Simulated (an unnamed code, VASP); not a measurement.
# Cross-check of MgTe2Pb between VASP and the unnamed code, part 2 of 2

One calculation is typed for both programs; each brings its own data sets and cutoff. How far apart do they land? The cell is invented: As first built, before any earlier steps moved the atoms (in the runner's words): it takes the MgCdTe2 structure with some of its atoms replaced by other elements, volume scaled by an estimate. It may not be a known or stable phase. The cell is taken from a series of VASP runs on this material, whose earlier steps may have relaxed, scaled or displaced it; both programs get it as it stands.

VASP 6.6.1 and the unnamed code.

So far. Step 3 (VASP: band structure, LDA): The run ends at a pressure of -1.97 GPa, with forces up to 0.15 eV/Å.

## Step 4: Side by side

Known differences besides the potentials themselves: the two LDA forms differ slightly; the data sets hold 56 valence electrons in the unnamed code (default PAW (the set named soft_2) files) and 28 in VASP; the cutoff is 420 eV in the unnamed code and 400 eV in VASP; the unnamed code makes its cores anew for this functional, VASP keeps those of its PBE data sets; VASP's log shows a relativistic correction to its local exchange, the unnamed code's none. Total energies have different zeros and are not compared.

Both answers:

```csv
quantity,unnamed code,VASP,difference
pressure (GPa),-2.10,-1.97,-0.13
gap over the path points (eV),0.780,0.758,+0.022
```

Forces (eV/Å; atoms numbered as in POSCAR):

```csv
atom,"unnamed code x, y, z","VASP x, y, z"
Pb1,"0.000, 0.000, 0.000","0.000, 0.000, 0.000"
Te2,"0.000, 0.000, -0.149","0.000, 0.000, -0.147"
Te3,"0.000, 0.000, 0.149","0.000, 0.000, 0.147"
Mg4,"0.000, 0.000, 0.000","0.000, 0.000, 0.000"
```

Levels at points of the path, from each program's valence-band top (eV; 4 filled, then empty):

```csv
k (reciprocal lattice),unnamed code,VASP
0.000 0.000 0.000,-2.09 -1.66 -1.24 -1.24 1.27 1.51 2.05,-2.09 -1.68 -1.26 -1.26 1.25 1.50 2.03
0.000 0.133 0.000,-2.44 -1.74 -1.28 -0.97 1.37 1.73 2.10,-2.46 -1.75 -1.29 -0.98 1.35 1.73 2.08
0.000 0.300 0.000,-2.21 -2.20 -1.43 -0.54 1.56 2.19 2.28,-2.24 -2.22 -1.45 -0.54 1.54 2.19 2.26
0.000 0.467 0.000,-2.74 -1.86 -1.72 -0.33 2.03 2.26 2.44,-2.76 -1.88 -1.74 -0.33 2.01 2.24 2.42
0.100 0.500 0.000,-2.75 -1.96 -1.92 -0.30 1.97 2.03 2.61,-2.77 -1.98 -1.94 -0.30 1.96 2.01 2.59
0.267 0.500 0.000,-2.67 -2.45 -2.23 -0.69 1.35 1.35 3.26,-2.69 -2.47 -2.26 -0.69 1.33 1.33 3.24
0.433 0.500 0.000,-2.59 -2.59 -2.27 -1.23 0.83 0.83 2.72,-2.61 -2.61 -2.29 -1.25 0.81 0.81 2.69
0.500 0.500 0.000,-2.58 -2.58 -2.27 -1.30 0.78 0.78 2.66,-2.60 -2.60 -2.29 -1.31 0.76 0.76 2.63
0.433 0.433 0.000,-2.66 -2.53 -2.27 -1.18 0.83 0.94 2.77,-2.69 -2.56 -2.29 -1.19 0.81 0.92 2.75
0.267 0.267 0.000,-2.82 -2.12 -2.01 -0.54 1.19 2.17 2.93,-2.85 -2.15 -2.03 -0.55 1.18 2.15 2.92
```

The forces differ by 0.8 meV/Å r.m.s., which is 1.3 % of the r.m.s. force of 0.06 eV/Å (both taken over all components). Among the levels compared at these points, filled levels agree within 27 meV and empty ones within 28 meV.

## Step 5: VASP: band structure, PBEsol

Levels along a path test the potential and the projectors away from the mesh points.

Contents of INCAR:

```
SYSTEM = MgTe2Pb
PREC = Accurate
ENCUT = 400
EDIFF = 1E-06
NELM = 100
ISMEAR = 0
SIGMA = 0.02
LREAL = .FALSE.
ALGO = Normal
GGA = PS
NBANDS = 28
LORBIT = 11
LWAVE = .FALSE.
LCHARG = .FALSE.
KPAR = 2
NCORE = 2
```

Contents of POSCAR:

```
MgTe2Pb
1.0
    4.8556872069      0.0000000000      0.0000000000
    0.0000000000      4.8556872069      0.0000000000
    0.0000000000      0.0000000000      6.9888935447
Pb Te Mg
1 2 1
Direct
    0.0000000000      0.0000000000      0.0000000000
    0.0000000000      0.5000000000      0.2884569215
    0.5000000000      0.0000000000      0.7115430785
    0.5000000000      0.5000000000      0.5000000000
```

Contents of KPOINTS:

```
Automatic mesh
0
Gamma
3 3 2
0 0 0
```

Contents of KPOINTS_OPT:

```
Line mode
16
Line-mode
Reciprocal
  0.00000000   0.00000000   0.00000000 GAMMA
  0.00000000   0.50000000   0.00000000 X

  0.00000000   0.50000000   0.00000000 X
  0.50000000   0.50000000   0.00000000 M

  0.50000000   0.50000000   0.00000000 M
  0.00000000   0.00000000   0.00000000 GAMMA

  0.00000000   0.00000000   0.00000000 GAMMA
  0.00000000   0.00000000   0.50000000 Z

  0.00000000   0.00000000   0.50000000 Z
  0.00000000   0.50000000   0.50000000 R

  0.00000000   0.50000000   0.50000000 R
  0.50000000   0.50000000   0.50000000 A

  0.50000000   0.50000000   0.50000000 A
  0.00000000   0.00000000   0.50000000 Z

  0.00000000   0.50000000   0.00000000 X
  0.00000000   0.50000000   0.50000000 R

  0.50000000   0.50000000   0.00000000 M
  0.50000000   0.50000000   0.50000000 A
```

The projector-augmented-wave data sets are Pb_d, Te and Mg (PBE family, release 64).

The run is started by

```console
> mpirun -np 4 vasp_std
```

Numbers of over 12 decimals in the logs are rounded to 6 here.

The log of the run:

```text
[banner, memory and clock lines left out]
running    4 mpi-ranks, on    1 nodes
[...]
[... a notice as in an earlier step ...]

 LDA part: xc-table for (Slater+PW92), standard interpolation
 POSCAR, INCAR and KPOINTS ok, starting setup
[...]
entering main loop
       N       E                     dE             d eps       ncg     rms          rms(c)
DAV:   1     0.186275750511E+03    0.18628E+03   -0.93708E+03   336   0.676E+02
DAV:   2     0.180727193634E+01   -0.18447E+03   -0.17450E+03   356   0.201E+02
DAV:   3    -0.143283586542E+02   -0.16136E+02   -0.15958E+02   436   0.682E+01
DAV:   4    -0.148837734704E+02   -0.55541E+00   -0.55510E+00   428   0.155E+01
[...]
DAV:  12    -0.144101455807E+02    0.90855E-05   -0.41593E-05   452   0.266E-02    0.143E-02
DAV:  13    -0.144101622459E+02   -0.16665E-04   -0.36417E-05   368   0.187E-02    0.157E-02
DAV:  14    -0.144101622346E+02    0.11251E-07   -0.81769E-07   348   0.472E-03
   1 F= -.14410162E+02 E0= -.14410162E+02  d E =-.212589E-11
 Start KPOINTS_OPT (optional k-point list driver)
k-point batch [1-6\144]
       N       E                     dE             ncg
DAV:   1     0.163228179907E+03   -0.13866E+03      336
DAV:   2    -0.943734886115E+03   -0.11070E+04      388
DAV:   3    -0.103439803935E+04   -0.90663E+02      436
DAV:   4    -0.103734962302E+04   -0.29516E+01      404
DAV:   5    -0.103748439703E+04   -0.13477E+00      492
DAV:   6    -0.103749038806E+04   -0.59910E-02      440
DAV:   7    -0.103749043228E+04   -0.44218E-04      492
DAV:   8    -0.103749043307E+04   -0.79247E-06      360
[...]
k-point batch [139-144\144]
       N       E                     dE             ncg
DAV:   1     0.372465150210E+02   -0.41831E+04      336
DAV:   2    -0.994248627107E+03   -0.10315E+04      376
DAV:   3    -0.107916939786E+04   -0.84921E+02      440
DAV:   4    -0.108172240386E+04   -0.25530E+01      396
DAV:   5    -0.108186251954E+04   -0.14012E+00      532
DAV:   6    -0.108186454174E+04   -0.20222E-02      444
DAV:   7    -0.108186458291E+04   -0.41174E-04      520
DAV:   8    -0.108186458325E+04   -0.33384E-06      348
```

Hardware: 4 MPI ranks of Intel Xeon 6975P-C (Granite Rapids), shared host.

From OUTCAR (step 5):

```text
  Total       -1.0529245     -1.0529245     -1.3988234      0.0000000      0.0000000      0.0000000
  in kB      -10.2375957    -10.2375957    -13.6007743      0.0000000      0.0000000      0.0000000
  external PRESSURE =     -11.3586552 kB  Pullay stress =       0.0000000 kB

 POSITION                                       TOTAL-FORCE (eV/Angst)
 -----------------------------------------------------------------------------------
      0.00000      0.00000      0.00000        -0.000000     -0.000000      0.000000
      0.00000      2.42784      2.01599         0.000000     -0.000000     -0.135748
      2.42784      0.00000      4.97290        -0.000000     -0.000000      0.135748
      2.42784      2.42784      3.49445         0.000000      0.000000      0.000000
 -----------------------------------------------------------------------------------
    total drift:                                0.000000      0.000000     -0.000000

  FREE ENERGIE OF THE ION-ELECTRON SYSTEM (eV)
  ---------------------------------------------------
  free  energy   TOTEN  =       -14.4101622346 eV

  energy  without entropy=      -14.4101622346  energy(sigma->0) =      -14.41016223

[... 2 parts as in an earlier step ...]

[... 1 further part left out ...]
[key lines of the parts left out:]
E-fermi :   2.5199
```

The run ends at a pressure of -1.14 GPa, with forces up to 0.14 eV/Å.

## Step 6: unnamed code: band structure, PBEsol

The same cell, functional, mesh and smearing now go to the unnamed code, which takes its cutoff from its data sets.

The cell is taken from a series of VASP runs on this material, whose earlier steps may have relaxed, scaled or displaced it; both programs get it as it stands.

Contents of input.yaml:

```yaml
crystal:
  lattice:
    - [4.8556872069, 0.0, 0.0]
    - [0.0, 4.8556872069, 0.0]
    - [0.0, 0.0, 6.9888935447]
  atoms:
    - { symbol: Pb, position: [0.0, 0.0, 0.0] }
    - { symbol: Te, position: [0.0, 0.5, 0.2884569215] }
    - { symbol: Te, position: [0.5, 0.0, 0.7115430785] }
    - { symbol: Mg, position: [0.5, 0.5, 0.5] }
hamiltonian:
  xc: pbesol
  pseudopotentials: { kind: paw }
kpoints:
  mp_grid: { grid: [3, 3, 2] }
  band_path:
    path:
      - [0.0, 0.0, 0.0]
      - [0.0, 0.13333, 0.0]
      - [0.0, 0.3, 0.0]
      - [0.0, 0.46667, 0.0]
      - [0.1, 0.5, 0.0]
      - [0.26667, 0.5, 0.0]
      - [0.43333, 0.5, 0.0]
      - [0.5, 0.5, 0.0]
      - [0.43333, 0.43333, 0.0]
      - [0.26667, 0.26667, 0.0]
      - [0.1, 0.1, 0.0]
      - [0.0, 0.0, 0.03333]
      - [0.0, 0.0, 0.2]
      - [0.0, 0.0, 0.36667]
      - [0.0, 0.0, 0.5]
      - [0.0, 0.16667, 0.5]
      - [0.0, 0.3, 0.5]
      - [0.0, 0.46667, 0.5]
      - [0.1, 0.5, 0.5]
      - [0.26667, 0.5, 0.5]
      - [0.43333, 0.5, 0.5]
      - [0.5, 0.5, 0.5]
      - [0.43333, 0.43333, 0.5]
      - [0.26667, 0.26667, 0.5]
      - [0.1, 0.1, 0.5]
      - [0.0, 0.5, 0.03333]
      - [0.0, 0.5, 0.2]
      - [0.0, 0.5, 0.36667]
      - [0.5, 0.5, 0.0]
      - [0.5, 0.5, 0.16667]
      - [0.5, 0.5, 0.33333]
      - [0.5, 0.5, 0.5]
    npoints: 1
scf:
  occupations: { method: gaussian, width: 0.02 }
  n_extra_bands: 8
output:
  forces: true
  stress: true
  eigenvalues: true
```

The run is started by

```console
> dft run input.yaml --threads 2 --pin off --max-ram 4608MiB --backend cpu --events-out ev --progress --plain --runs-dir out
```

The log of the run:

```text
[...]
Crystal: 4 atoms, lattice volume = 164.782 Å³
Basis set: ecut = 420 eV, 3251 PW (Γ), exchange–correlation on 72×72×96 points (8 copies of the dense FFT grid, shifted against one another)
Bands: 36, of which v1, the nominal top of the filled ones, is band 28 counted from 1 (27 counted from 0)
Symmetry: 8 space group operations
[...]
k-points: 6 of 18
[...]
k-point 0: bands = [... 24 lower, 3.0087, 3.3950, 3.8062, 3.8062, 6.3834, 6.6491, 7.1540, 7.1540, ... 4 higher]
  k-point 1: bands = [... 24 lower, 3.0103, 3.1245, 3.1245, 4.4995, 5.9731, 7.3215, 7.6328, 7.7846, ... 4 higher]
  k-point 2: bands = [... 24 lower, 2.7243, 2.9150, 3.5727, 4.6012, 6.7401, 7.4168, 7.4282, 7.7247, ... 4 higher]
  k-point 5: bands = [... 24 lower, 2.1357, 2.7572, 3.1362, 4.6822, 6.6448, 7.4173, 8.3774, 8.9046, ... 4 higher]
[key lines of the parts left out:]
SCF converged after 7 iterations
Free energy (F): -27471.659936 eV
Fermi energy:    5.327897 eV
P = ⅓ Tr σ = -1.1284 GPa (-11.284 kbar)
```

It took 12 s on 2 threads of Arm Neoverse N1, shared host; peak memory 0.42 GiB.

## Step 7: Comparison

What differs besides the data sets and the points named for the pairs above, as far as they apply: VASP leaves aspherical gradient terms in its spheres out (LASPH is not set), the unnamed code keeps them. Total energies have different zeros and are not compared.

Compared:

```csv
quantity,unnamed code,VASP,difference
pressure (GPa),-1.13,-1.14,+0.01
gap over the path points (eV),0.819,0.815,+0.004
```

Forces (eV/Å; atoms numbered as in POSCAR):

```csv
atom,"unnamed code x, y, z","VASP x, y, z"
Pb1,"0.000, 0.000, 0.000","0.000, 0.000, 0.000"
Te2,"0.000, 0.000, -0.135","0.000, 0.000, -0.136"
Te3,"0.000, 0.000, 0.135","0.000, 0.000, 0.136"
Mg4,"0.000, 0.000, 0.000","0.000, 0.000, 0.000"
```

Levels at points of the path, from each program's valence-band top (eV; 4 filled, then empty):

```csv
k (reciprocal lattice),unnamed code,VASP
0.000 0.000 0.000,-2.06 -1.68 -1.27 -1.27 1.31 1.58 2.08,-2.07 -1.68 -1.26 -1.26 1.31 1.57 2.08
0.000 0.133 0.000,-2.46 -1.75 -1.30 -0.98 1.41 1.79 2.13,-2.46 -1.75 -1.30 -0.98 1.41 1.79 2.13
0.000 0.300 0.000,-2.23 -2.22 -1.45 -0.54 1.60 2.25 2.31,-2.23 -2.22 -1.45 -0.54 1.59 2.25 2.31
0.000 0.467 0.000,-2.75 -1.88 -1.74 -0.32 2.06 2.30 2.47,-2.75 -1.88 -1.74 -0.32 2.06 2.29 2.47
0.100 0.500 0.000,-2.75 -1.98 -1.94 -0.30 2.01 2.07 2.64,-2.76 -1.98 -1.94 -0.30 2.00 2.07 2.64
0.267 0.500 0.000,-2.68 -2.46 -2.26 -0.69 1.39 1.39 3.31,-2.68 -2.46 -2.26 -0.69 1.38 1.39 3.30
0.433 0.500 0.000,-2.60 -2.60 -2.29 -1.24 0.87 0.87 2.76,-2.61 -2.61 -2.30 -1.24 0.87 0.87 2.75
0.500 0.500 0.000,-2.59 -2.59 -2.29 -1.30 0.82 0.82 2.70,-2.60 -2.60 -2.29 -1.31 0.81 0.81 2.69
0.433 0.433 0.000,-2.68 -2.55 -2.29 -1.18 0.87 0.98 2.82,-2.68 -2.55 -2.29 -1.18 0.86 0.97 2.81
0.267 0.267 0.000,-2.83 -2.14 -2.03 -0.55 1.24 2.21 2.98,-2.84 -2.14 -2.04 -0.55 1.23 2.20 2.98
```

The forces differ by 0.2 meV/Å r.m.s., which is 0.3 % of the r.m.s. force of 0.06 eV/Å (both taken over all components). Among the levels compared at these points, filled levels agree within 4 meV and empty ones within 9 meV. The unnamed code's pressure holds a Pulay correction of 0.01 GPa; VASP's holds none.

## Step 8: VASP: dielectric response, PBE

The response to a field tests empty states and converges slowly with the mesh.

Contents of INCAR:

```
SYSTEM = MgTe2Pb
PREC = Accurate
ENCUT = 400
EDIFF = 1E-08
NELM = 100
ISMEAR = 0
SIGMA = 0.01
LREAL = .FALSE.
ALGO = Normal
GGA = PE
NBANDS = 20
LORBIT = 11
LWAVE = .FALSE.
LCHARG = .FALSE.
KPAR = 4
LEPSILON = .TRUE.
```

POSCAR is that of step 5.

Contents of KPOINTS:

```
Automatic mesh
0
Gamma
5 5 3
0 0 0
```

The run is started by

```console
> mpirun -np 4 vasp_std
```

The log of the run:

```text
[banner, memory and clock lines left out]
running    4 mpi-ranks, on    1 nodes
[...]
LDA part: xc-table for (Slater+PW92), standard interpolation
 POSCAR, INCAR and KPOINTS ok, starting setup
[...]
entering main loop
       N       E                     dE             d eps       ncg     rms          rms(c)
DAV:   1     0.188997397605E+03    0.18900E+03   -0.97167E+03   480   0.960E+02
DAV:   2     0.428409214340E+01   -0.18471E+03   -0.17913E+03   520   0.262E+02
DAV:   3    -0.133631812395E+02   -0.17647E+02   -0.17500E+02   628   0.894E+01
DAV:   4    -0.138720172027E+02   -0.50884E+00   -0.50854E+00   584   0.200E+01
[...]
DAV:  16    -0.134192130505E+02   -0.15053E-06   -0.10369E-07   516   0.206E-03    0.857E-04
DAV:  17    -0.134192130061E+02    0.44375E-07   -0.23164E-08   548   0.115E-03    0.499E-04
DAV:  18    -0.134192130147E+02   -0.86088E-08   -0.22197E-09   296   0.349E-04
   1 F= -.13419213E+02 E0= -.13419213E+02  d E =-.191530E-35
 Linear response reoptimize wavefunctions to high precision
[...]
RMM:  16    -0.311904440114E+01    0.22233E-06   -0.59686E-07  1316   0.162E-04    0.872E-05
RMM:  17    -0.311904391560E+01    0.48554E-06   -0.34799E-07   867   0.823E-05    0.491E-06
 change of polarisation eV/A/(eV/A) component  2 :    -0.186     5.656     0.002
 dielectric tensor                  component  2 :    -0.204     7.211     0.002
 Linear response to external field, progress :
  Direction:   3
       N       E                     dE             d eps       ncg     rms          rms(c)
RMM:   1    -0.346610421979E+01   -0.34661E+01   -0.14828E+01  1416   0.616E+00
RMM:   2    -0.366973826051E+01   -0.20363E+00   -0.11910E-01  1290   0.163E+00    0.356E+00
RMM:   3    -0.330322236062E+01    0.36652E+00   -0.49409E-01  1197   0.312E+00    0.171E+00
RMM:   4    -0.336624418765E+01   -0.63022E-01   -0.32034E-01  1268   0.276E+00    0.544E-01
[...]
RMM:  16    -0.350095946761E+01   -0.31246E-06   -0.18168E-07   991   0.124E-04    0.434E-05
RMM:  17    -0.350095924767E+01    0.21993E-06   -0.56519E-08   595   0.639E-05    0.157E-05
RMM:  18    -0.350095869058E+01    0.55709E-06    0.13050E-07   418   0.546E-05    0.429E-06
 change of polarisation eV/A/(eV/A) component  3 :     0.023    -0.105     6.353
 dielectric tensor                  component  3 :     0.026    -0.116     7.976
 Born effective charges drift removed
```

Parts of OUTCAR (step 8):

```text
  Total       -0.0224351     -0.0224351      0.1732726      0.0000000      0.0000000     -0.0000000
  in kB       -0.2181363     -0.2181363      1.6847312      0.0000000      0.0000000     -0.0000000
  external PRESSURE =       0.4161529 kB  Pullay stress =       0.0000000 kB

 POSITION                                       TOTAL-FORCE (eV/Angst)
 -----------------------------------------------------------------------------------
      0.00000      0.00000      0.00000        -0.000000     -0.000000      0.000000
      0.00000      2.42784      2.01599        -0.000000     -0.000000      0.007755
      2.42784      0.00000      4.97290         0.000000     -0.000000     -0.007755
      2.42784      2.42784      3.49445         0.000000      0.000000      0.000000
 -----------------------------------------------------------------------------------
    total drift:                                0.000000      0.000000     -0.000000

 MACROSCOPIC STATIC DIELECTRIC TENSOR (including local field effects in DFT)
 ------------------------------------------------------
           7.210727    -0.000000     0.000000
           0.000000     7.210727     0.000000
           0.000000     0.000000     7.975966
 ------------------------------------------------------

[... 1 part as in an earlier step ...]

[... 1 further part left out ...]
```

Energies printed during the response cycles are not total energies of the cell. The dielectric response converges more slowly with the mesh than energies do, so tensor and charges may still move on a finer one.

## Step 9: unnamed code: dielectric response, PBE

The same cell, functional and mesh now go to the unnamed code, which takes its cutoff from its data sets.

The cell is taken from a series of VASP runs on this material, whose earlier steps may have relaxed, scaled or displaced it; both programs get it as it stands.

Contents of input.yaml:

```yaml
crystal:
  lattice:
    - [4.8556872069, 0.0, 0.0]
    - [0.0, 4.8556872069, 0.0]
    - [0.0, 0.0, 6.9888935447]
  atoms:
    - { symbol: Pb, position: [0.0, 0.0, 0.0] }
    - { symbol: Te, position: [0.0, 0.5, 0.2884569215] }
    - { symbol: Te, position: [0.5, 0.0, 0.7115430785] }
    - { symbol: Mg, position: [0.5, 0.5, 0.5] }
hamiltonian:
  xc: pbe
  pseudopotentials: { kind: paw }
kpoints:
  mp_grid: { grid: [5, 5, 3] }
scf:
  occupations: { method: fixed }
dielectric:
  method: response
```

The run is started by

```console
> dft run input.yaml --threads 2 --pin off --max-ram 4608MiB --backend cpu --events-out ev --progress --plain --runs-dir out
```

The log of the run:

```text
[...]
Crystal: 4 atoms, lattice volume = 164.782 Å³
Basis set: ecut = 420 eV, 3251 PW (Γ), exchange–correlation on 72×72×96 points (8 copies of the dense FFT grid, shifted against one another)
Bands: 34, of which v1, the nominal top of the filled ones, is band 28 counted from 1 (27 counted from 0)
Symmetry: 8 space group operations
k-points: 24 of 75 (irreducible under 2 space group operations, time reversal used)
[...]
-0.00000   -2.20917   -0.00000
[...]
site 2:
[...]
-0.00000    0.00000   -2.20478
    site 3:
         1.91972    0.00000    0.00000
         0.00000    1.91972    0.00000
         0.00000    0.00000    2.18716
  Z* charge neutrality: 2.749e-3 e pre-enforcement
  solved inside a basis spanned on kpoints, on 8×8×6 k-points, its susceptibility summed on 10×10×6: ε∞ is read to err by 3.5e-2, Z* by 1.8e-2 e (field_mesh: kpoints solves on kpoints); Z* is corrected for what the basis lacks
[key lines of the parts left out:]
SCF converged after 10 iterations
Free energy (F): -27792.201369 eV
Fermi energy:    4.824777 eV
```

Elapsed: 2.3 min, on 2 threads; peak memory 0.98 GiB.

## Step 10: Side by side

What differs besides the data sets and the points named for the pairs above, as far as they apply: VASP's response is taken on the typed mesh, the unnamed code refines its own for the field response alone. Total energies have different zeros and are not compared.

Compared:

```csv
quantity,unnamed code,VASP,difference
ε∞ xx,7.26,7.21,+0.67 %
ε∞ yy,7.26,7.21,+0.67 %
ε∞ zz,8.11,7.98,+1.65 %
Born charge of Pb1 (mean of the diagonal) (e),1.95,1.93,+0.02
Born charge of Te2 (mean of the diagonal) (e),-1.98,-1.96,-0.02
Born charge of Mg4 (mean of the diagonal) (e),2.01,2.00,+0.01
```

## Step 11: What came out

```json
{
 "difference in gap over the path points (band structure, LDA)": "0.022 eV",
 "difference in gap over the path points (band structure, PBEsol)": "0.0041 eV",
 "difference in ε∞ zz (dielectric response, PBE)": "1.7 %"
}
```

What this shows: The difference in ε∞ zz is 1.7 % (dielectric response, PBE), within the 5 % picked in this series as the mark of a large difference. 2 further runs of this series are not shown here. Such differences can come from data sets, numerical settings and the points named under the comparisons, not from the functional's error against experiment.

[Lines on the potential files, build, host, timing and source positions are cut from VASP's logs without a mark.]

[Logs are printed without paths, hosts, clocks, repeated set-up lines and the standing remarks that a program may print on its own settings, such as how far it seeks lower states.]

[Hosts, paths, dates, database ids (printed as entryN), source tags and the programs' standing remarks are cut or masked in the printed files.]
